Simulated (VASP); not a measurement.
# LaC2: cell size and functional

Aim: relax LaC2 at several levels of theory and compare the cells. The starting structure is a measured crystal structure from the Crystallography Open Database. The first relaxation on each setting starts from this cell expanded by 3 % in volume.

Main program and level: VASP 6.6.1; Kohn-Sham DFT with plane waves and PAW; PBEsol, LDA, PBE, PBEsol + D3(BJ), r2SCAN, r2SCAN + rVV10, optB86b-vdW and AM05.

## 1. The starting structure

The structure is tetragonal, space group I4/mmm (No. 139). Conventional cell: a = 3.934 Å, b = 3.934 Å, c = 6.572 Å, α = 90.00°, β = 90.00°, γ = 90.00°. Nearest to La lie 10 C at 2.65 to 2.85 Å. C has 1 C at 1.27 Å and 5 La at 2.65 to 2.85 Å nearest. Farther neighbours are not listed.

Structure file:

```
La C
1.0
    -1.96700    1.96700    3.28600
     1.96700   -1.96700    3.28600
     1.96700    1.96700   -3.28600
La C
1 2
Direct
  0.00000 0.00000 0.00000
  0.59700 0.59700 0.00000
  0.40300 0.40300 0.00000
```

## 2. Relaxation with PBEsol

PBEsol restores the gradient expansion of exchange and is tuned for the cells of solids. This run starts from the cell of an earlier relaxation, which isn't shown; the restart sets up the plane waves anew.

INCAR reads:

```
SYSTEM = LaC2
PREC = Accurate
ENCUT = 520
EDIFF = 1E-06
NELM = 100
ISMEAR = 1
SIGMA = 0.15
LREAL = .FALSE.
ALGO = Normal
GGA = PS
NBANDS = 15
LORBIT = 11
LWAVE = .FALSE.
LCHARG = .FALSE.
KPAR = 4
IBRION = 2
NSW = 50
ISIF = 3
EDIFFG = -0.006
```

POSCAR reads:

```
LaC2
1.0
   -1.9449431804      1.9449431804      3.2644303454
    1.9449431804     -1.9449431804      3.2644303454
    1.9449431804      1.9449431804     -3.2644303454
La C
1 2
Direct
    0.0000000000      0.0000000000      0.0000000000
    0.5993532821      0.5993532821      0.0000000000
    0.4006467179      0.4006467179      0.0000000000
```

KPOINTS reads:

```
Automatic mesh
0
Gamma
12 12 12
0 0 0
```

PAW data sets: La and C (PBE family, release 64).

The run is started by

```bash
$ mpirun -np 4 vasp_std
```

Log:

```text
[banner, memory and clock lines left out]
running    4 mpi-ranks, on    1 nodes
 distrk:  each k-point on    1 cores,    4 groups
 distr:  one band on    1 cores,    1 groups

 POSCAR found type information on POSCAR LaC
 POSCAR found :  2 types and       3 ions
|                                                                             |
|               ----> ADVICE to this user running VASP <----                  |
|                                                                             |
|     You enforced a specific xc type in the INCAR file but a different       |
|     [... a line on the potential file left out ...]
|     I HOPE YOU KNOW WHAT YOU ARE DOING!                                     |
|                                                                             |

 LDA part: xc-table for (Slater+PW92), standard interpolation
 POSCAR, INCAR and KPOINTS ok, starting setup
 FFT: planning ... GRIDC
 FFT: planning ... GRID_SOFT
 FFT: planning ... GRID
 WAVECAR not read
 entering main loop
       N       E                     dE             d eps       ncg     rms          rms(c)
DAV:   1     0.157759414738E+03    0.15776E+03   -0.71838E+03  4986   0.171E+03
DAV:   2    -0.786728740023E+00   -0.15855E+03   -0.15175E+03  6845   0.256E+02
DAV:   3    -0.262077792166E+02   -0.25421E+02   -0.24300E+02  8233   0.126E+02
DAV:   4    -0.273477877826E+02   -0.11400E+01   -0.11362E+01  7374   0.282E+01
DAV:   5    -0.274292377877E+02   -0.81450E-01   -0.81359E-01  7801   0.630E+00    0.799E+00
DAV:   6    -0.250993363530E+02    0.23299E+01   -0.89590E+00  7763   0.181E+01    0.371E+00
DAV:   7    -0.250264037888E+02    0.72933E-01   -0.97242E-01  7708   0.642E+00    0.202E+00
DAV:   8    -0.250130985174E+02    0.13305E-01   -0.19415E-01  8711   0.447E+00    0.425E-01
DAV:   9    -0.250095586412E+02    0.35399E-02   -0.28912E-02  8436   0.138E+00    0.157E-01
DAV:  10    -0.250098806507E+02   -0.32201E-03   -0.31633E-03  7790   0.559E-01    0.573E-02
DAV:  11    -0.250100144145E+02   -0.13376E-03   -0.40569E-04  7973   0.153E-01    0.363E-02
DAV:  12    -0.250100704154E+02   -0.56001E-04   -0.24769E-04  7727   0.113E-01    0.136E-02
DAV:  13    -0.250100770102E+02   -0.65948E-05   -0.37014E-05  8694   0.423E-02    0.704E-03
DAV:  14    -0.250100780588E+02   -0.10487E-05   -0.10663E-05  7003   0.234E-02    0.150E-03
DAV:  15    -0.250100781347E+02   -0.75852E-07   -0.83491E-07  5584   0.115E-02
   1 F= -.25010078E+02 E0= -.25009953E+02  d E =-.250101E+02
 curvature:   0.00 expect dE= 0.000E+00 dE for cont linesearch  0.000E+00
 trial: gam= 0.00000 g(F)=  0.287E-09 g(S)=  0.300E-06 ort = 0.000E+00 (trialstep = 0.100E+01)
 search vector abs. value=  0.300E-06
 reached required accuracy - stopping structural energy minimisation
```

The job ended after 35 s (4 MPI ranks of Intel Xeon Platinum 8488C (Sapphire Rapids), shared host; peak memory 1.1 GiB).

Lines that name or quote the potential files are left out of all logs, and their timing lines are given in words.

Parts of OUTCAR (step 2):

```text
ion  position               nearest neighbor table
   1  0.000  0.000  0.000-   2 2.62   3 2.62   2 2.83   3 2.83   2 2.83   2 2.83   2 2.83   3 2.83
                             3 2.83   3 2.83
   2  0.599  0.599  0.000-   3 1.30   1 2.62   1 2.83   1 2.83   1 2.83   1 2.83
   3  0.401  0.401  0.000-   2 1.30   1 2.62   1 2.83   1 2.83   1 2.83   1 2.83

  LATTYP: Found a body centered tetragonal cell.
 ALAT       =     3.8898863608
 C/A-ratio  =     1.6784193895

 Subroutine GETGRP returns: Found 16 space group operations
 (whereof 16 operations were pure point group operations)

The static configuration has the point symmetry D_4h.

 Found    163 irreducible k-points:

   k-points           NKPTS =    163   k-points in BZ     NKDIM =    163   number of bands    NBANDS=     15

   dimension x,y,z NGX =    32 NGY =   32 NGZ =   32
   dimension x,y,z NGXF=    64 NGYF=   64 NGZF=   64

   ENCUT  =  520.0 eV  38.22 Ry    6.18 a.u.   7.94  7.94  7.94*2*pi/ulx,y,z

   NELECT =      19.0000    total number of electrons

 k-points in reciprocal lattice and weights: Automatic mesh
   0.00000000  0.00000000  0.00000000       0.001
   0.08333333  0.00000000  0.00000000       0.005
   0.16666667  0.00000000  0.00000000       0.005
   0.25000000  0.00000000  0.00000000       0.005
   0.33333333 -0.00000000  0.00000000       0.005
   0.41666667  0.00000000  0.00000000       0.005
   0.50000000  0.00000000  0.00000000       0.002
   0.08333333  0.08333333  0.00000000       0.005
   0.16666667  0.08333333 -0.00000000       0.009
[...]
-0.41666667 -0.41666667  0.41666667       0.001
   0.50000000  0.50000000  0.50000000       0.001

 average (electrostatic) potential at core
       1 -96.0803       2 -47.1837       3 -47.1837

 E-fermi :   7.4258

 k-point     1 :       0.0000    0.0000    0.0000
  band No.  band energies     occupation
    ...
      7       2.6263      2.00000
      8       4.3035      2.00000
      9       4.3035      2.00000
     10       7.3034      1.98801
     11       7.3034      1.98801
     12       7.9713     -0.00000
     13       9.5643     -0.00000
     14      10.2596     -0.00000
     15      10.2637     -0.00000

 k-point     2 :       0.0833    0.0000    0.0000
  band No.  band energies     occupation
    ...
      7       3.0641      2.00000
      8       4.1704      2.00000
      9       4.1752      2.00000
     10       7.3288      1.87983
     11       7.4025      1.25941
     12       8.0814     -0.00000
     13       9.6610     -0.00000
     14      10.2640     -0.00000
     15      10.2750     -0.00000

 k-point     3 :       0.1667    0.0000    0.0000
  band No.  band energies     occupation
    ...
      6       1.7247      2.00000
      7       3.3980      2.00000
      8       3.8572      2.00000
      9       3.9853      2.00000
     10       7.4331      0.91789
     11       7.6815     -0.03666
     12       8.4054     -0.00000
     13       9.8677     -0.00000
     14      10.2442     -0.00000
     15      10.2873     -0.00000

  Total       -0.0029614     -0.0029614     -0.0010457      0.0000000      0.0000000      0.0000000
  in kB       -0.0960555     -0.0960555     -0.0339169      0.0000000      0.0000000      0.0000000
  external PRESSURE =      -0.0753427 kB  Pullay stress =       0.0000000 kB

  energy-cutoff  :      520.00
  volume of cell :       49.39
      direct lattice vectors                 reciprocal lattice vectors
    -1.944943180  1.944943180  3.264430345     0.000000000  0.257076919  0.153166080
     1.944943180 -1.944943180  3.264430345     0.257076919  0.000000000  0.153166080
     1.944943180  1.944943180 -3.264430345     0.257076919  0.257076919  0.000000000

 POSITION                                       TOTAL-FORCE (eV/Angst)
 -----------------------------------------------------------------------------------
      0.00000      0.00000      0.00000         0.000000      0.000000     -0.000000
      0.00000      0.00000      3.91309         0.000000      0.000000      0.000055
      0.00000      0.00000      2.61577        -0.000000     -0.000000     -0.000055
 -----------------------------------------------------------------------------------
    total drift:                                0.000000      0.000000      0.000000

  FREE ENERGIE OF THE ION-ELECTRON SYSTEM (eV)
  ---------------------------------------------------
  free  energy   TOTEN  =       -25.0100781347 eV

  energy  without entropy=      -25.0097024569  energy(sigma->0) =      -25.00995291

 reached required accuracy - stopping structural energy minimisation

 total charge
# of ion       s       p       d       f       tot
--------------------------------------------------
    1        2.026   5.670   0.670   0.165   8.531
    2        0.917   1.566   0.000   0.000   2.483
    3        0.917   1.566   0.000   0.000   2.483
--------------------------------------------------
tot          3.860   8.802   0.670   0.165  13.497

[... 3 further parts left out ...]
```

This run has no spin polarisation. Its electron count is odd, so without a moment it is a metal by construction. The PAW data sets were made with PBE, which is usual practice but a small mismatch for other functionals. The run keeps the 16 symmetry operations of its start, so it cannot find a distortion of lower symmetry.

With PBEsol the relaxed cell holds 16.465 Å³ an atom, -2.87 % against the measured cell, with a = 3.890 Å and c = 6.529 Å. Pressures at 0.985 and 1.015 times this volume, from two more relaxations that aren't shown, give a bulk modulus of 98.9 GPa.

## 3. Relaxation with LDA

LDA, the lowest rung, knows the local density alone. This run starts from the cell of an earlier relaxation, which isn't shown; the restart sets up the plane waves anew.

Edit INCAR of step 2 so:

```diff
@@ -9,3 +9,3 @@
 ALGO = Normal
-GGA = PS
+GGA = CA
 NBANDS = 15
```

POSCAR reads:

```
LaC2
1.0
   -1.9301344696      1.9301344696      3.2469052512
    1.9301344696     -1.9301344696      3.2469052512
    1.9301344696      1.9301344696     -3.2469052512
La C
1 2
Direct
    0.0000000000      0.0000000000      0.0000000000
    0.5990855266      0.5990855266      0.0000000000
    0.4009144734      0.4009144734      0.0000000000
```

KPOINTS is that of step 2.

Potentials, in the order of the species: La and C (LDA family, release 64).

The run is started by

```bash
$ mpirun -np 4 vasp_std
```

Log:

```text
[banner, memory and clock lines left out]
running    4 mpi-ranks, on    1 nodes
[...]
LDA part: xc-table for (Slater(with rela. corr.)+CA(PZ))
 , standard interpolation
 POSCAR, INCAR and KPOINTS ok, starting setup
[...]
entering main loop
       N       E                     dE             d eps       ncg     rms          rms(c)
DAV:   1     0.152701448623E+03    0.15270E+03   -0.71768E+03  5002   0.173E+03
DAV:   2    -0.365389064847E+01   -0.15636E+03   -0.14958E+03  6801   0.253E+02
DAV:   3    -0.278119496338E+02   -0.24158E+02   -0.22839E+02  8230   0.124E+02
DAV:   4    -0.288817739021E+02   -0.10698E+01   -0.10638E+01  7397   0.273E+01
[...]
DAV:  11    -0.261305224282E+02   -0.11038E-04   -0.12657E-04  7505   0.792E-02    0.227E-02
DAV:  12    -0.261305252448E+02   -0.28165E-05   -0.29471E-05  8950   0.541E-02    0.493E-03
DAV:  13    -0.261305249961E+02    0.24870E-06   -0.24111E-06  5983   0.150E-02
   1 F= -.26130525E+02 E0= -.26130275E+02  d E =-.261305E+02
[...]
reached required accuracy - stopping structural energy minimisation
```

Elapsed: 36 s, on 4 MPI ranks; peak memory 1.1 GiB.

From OUTCAR (step 3):

```text
  Total       -0.0019697     -0.0019697      0.0014928      0.0000000      0.0000000     -0.0000000
  in kB       -0.0652243     -0.0652243      0.0494316      0.0000000      0.0000000     -0.0000000
  external PRESSURE =      -0.0270057 kB  Pullay stress =       0.0000000 kB

 POSITION                                       TOTAL-FORCE (eV/Angst)
 -----------------------------------------------------------------------------------
      0.00000      0.00000      0.00000         0.000000      0.000000      0.000000
      0.00000      0.00000      3.89035        -0.000000     -0.000000      0.002210
      0.00000      0.00000      2.60346         0.000000      0.000000     -0.002210
 -----------------------------------------------------------------------------------
    total drift:                                0.000000      0.000000      0.000000

  FREE ENERGIE OF THE ION-ELECTRON SYSTEM (eV)
  ---------------------------------------------------
  free  energy   TOTEN  =       -26.1305249961 eV

  energy  without entropy=      -26.1297760945  energy(sigma->0) =      -26.13027536

[... 2 parts as in an earlier step ...]

[... 2 further parts left out ...]
[key lines of the parts left out:]
E-fermi :   7.5266
```

With LDA the relaxed cell holds 16.128 Å³ an atom, -4.86 % against the measured cell, with a = 3.860 Å and c = 6.494 Å. That is -2.05 % from PBEsol. Pressures at 0.985 and 1.015 times this volume, from two more relaxations that aren't shown, give a bulk modulus of 105.2 GPa.

## 4. Relaxation with PBE

PBE, the usual starting point, adds the gradient of the density.

Edit INCAR of step 3 so:

```diff
@@ -9,3 +9,3 @@
 ALGO = Normal
-GGA = CA
+GGA = PE
 NBANDS = 15
```

POSCAR reads:

```
LaC2
1.0
   -1.9864765142      1.9864765142      3.3185367695
    1.9864765142     -1.9864765142      3.3185367695
    1.9864765142      1.9864765142     -3.3185367695
La C
1 2
Direct
    0.0000000000      0.0000000000      0.0000000000
    0.5970000000      0.5970000000      0.0000000000
    0.4030000000      0.4030000000      0.0000000000
```

KPOINTS is that of step 3.

Potentials, in the order of the species: La and C (PBE family, release 64).

The run is started by

```bash
$ mpirun -np 4 vasp_std
```

Log:

```text
[banner, memory and clock lines left out]
running    4 mpi-ranks, on    1 nodes
[...]
LDA part: xc-table for (Slater+PW92), standard interpolation
 POSCAR, INCAR and KPOINTS ok, starting setup
[...]
entering main loop
       N       E                     dE             d eps       ncg     rms          rms(c)
DAV:   1     0.162607349485E+03    0.16261E+03   -0.71742E+03  4962   0.168E+03
DAV:   2    -0.233696812006E+00   -0.16284E+03   -0.15670E+03  6937   0.256E+02
DAV:   3    -0.253437062412E+02   -0.25110E+02   -0.24179E+02  8251   0.126E+02
DAV:   4    -0.264860809267E+02   -0.11424E+01   -0.11389E+01  7445   0.276E+01
[...]
DAV:  11    -0.238130559953E+02   -0.64949E-04   -0.21766E-04  7959   0.122E-01    0.276E-02
DAV:  12    -0.238130680493E+02   -0.12054E-04   -0.44374E-05  8501   0.695E-02    0.522E-03
DAV:  13    -0.238130684330E+02   -0.38371E-06   -0.51125E-06  7060   0.238E-02
   1 F= -.23813068E+02 E0= -.23812785E+02  d E =-.238131E+02
[... from here on, the cycles between the ionic steps are left out ...]
   2 F= -.23757629E+02 E0= -.23757862E+02  d E =0.554392E-01
   3 F= -.23819679E+02 E0= -.23819608E+02  d E =-.661049E-02
   4 F= -.23819150E+02 E0= -.23819328E+02  d E =0.528477E-03
   5 F= -.23825704E+02 E0= -.23825754E+02  d E =-.602466E-02
   6 F= -.23825701E+02 E0= -.23825754E+02  d E =-.602246E-02
   7 F= -.23825663E+02 E0= -.23825718E+02  d E =0.388552E-04
   8 F= -.23825708E+02 E0= -.23825762E+02  d E =-.623528E-05
   9 F= -.23825707E+02 E0= -.23825761E+02  d E =-.604517E-05
  10 F= -.23825708E+02 E0= -.23825761E+02  d E =-.614587E-05
  11 F= -.23825714E+02 E0= -.23825758E+02  d E =-.678623E-05
 trial-energy change:   -0.000007  1 .order   -0.000007   -0.000014    0.000000
 step:   0.6460(harm=  0.6460)  dis= 0.00024  next Energy=   -23.825714 (dE=-0.695E-05)
 reached required accuracy - stopping structural energy minimisation
```

Run time: 2.7 min. Hardware: 4 MPI ranks; peak memory 1.2 GiB; 10 min of CPU time.

From OUTCAR (step 4):

```text
  Total       -0.0010846     -0.0010846      0.0032923      0.0000000      0.0000000      0.0000000
  in kB       -0.0339154     -0.0339154      0.1029494      0.0000000      0.0000000      0.0000000
  external PRESSURE =       0.0117062 kB  Pullay stress =       0.0000000 kB

 POSITION                                       TOTAL-FORCE (eV/Angst)
 -----------------------------------------------------------------------------------
      0.00000      0.00000      0.00000        -0.000000     -0.000000      0.000000
      0.00000      0.00000      3.93459        -0.000000     -0.000000      0.002727
      0.00000      0.00000      2.63710         0.000000      0.000000     -0.002727
 -----------------------------------------------------------------------------------
    total drift:                                0.000000      0.000000      0.000000

  FREE ENERGIE OF THE ION-ELECTRON SYSTEM (eV)
  ---------------------------------------------------
  free  energy   TOTEN  =       -23.8257143133 eV

  energy  without entropy=      -23.8258462377  energy(sigma->0) =      -23.82575829

[... 2 parts as in an earlier step ...]

[... 2 further parts left out ...]
[key lines of the parts left out:]
E-fermi :   7.3107
```

Logs of long relaxations may skip ionic steps without a mark.

With PBE the relaxed cell holds 17.079 Å³ an atom, +0.75 % against the measured cell, with a = 3.949 Å and c = 6.572 Å. That is +3.73 % from PBEsol. Pressures at 0.985 and 1.015 times this volume, from two more relaxations that aren't shown, give a bulk modulus of 88.8 GPa.

(Part 1 of 2 ends here.)

[Lines on the potential files, build, host, timing and source positions are cut from VASP's logs without a mark.]

[Logs are printed without paths, hosts, clocks, repeated set-up lines and the standing remarks that a program may print on its own settings, such as how far it seeks lower states.]

[Hosts, paths, dates, database ids (printed as entryN), source tags and the programs' standing remarks are cut or masked in the printed files.]
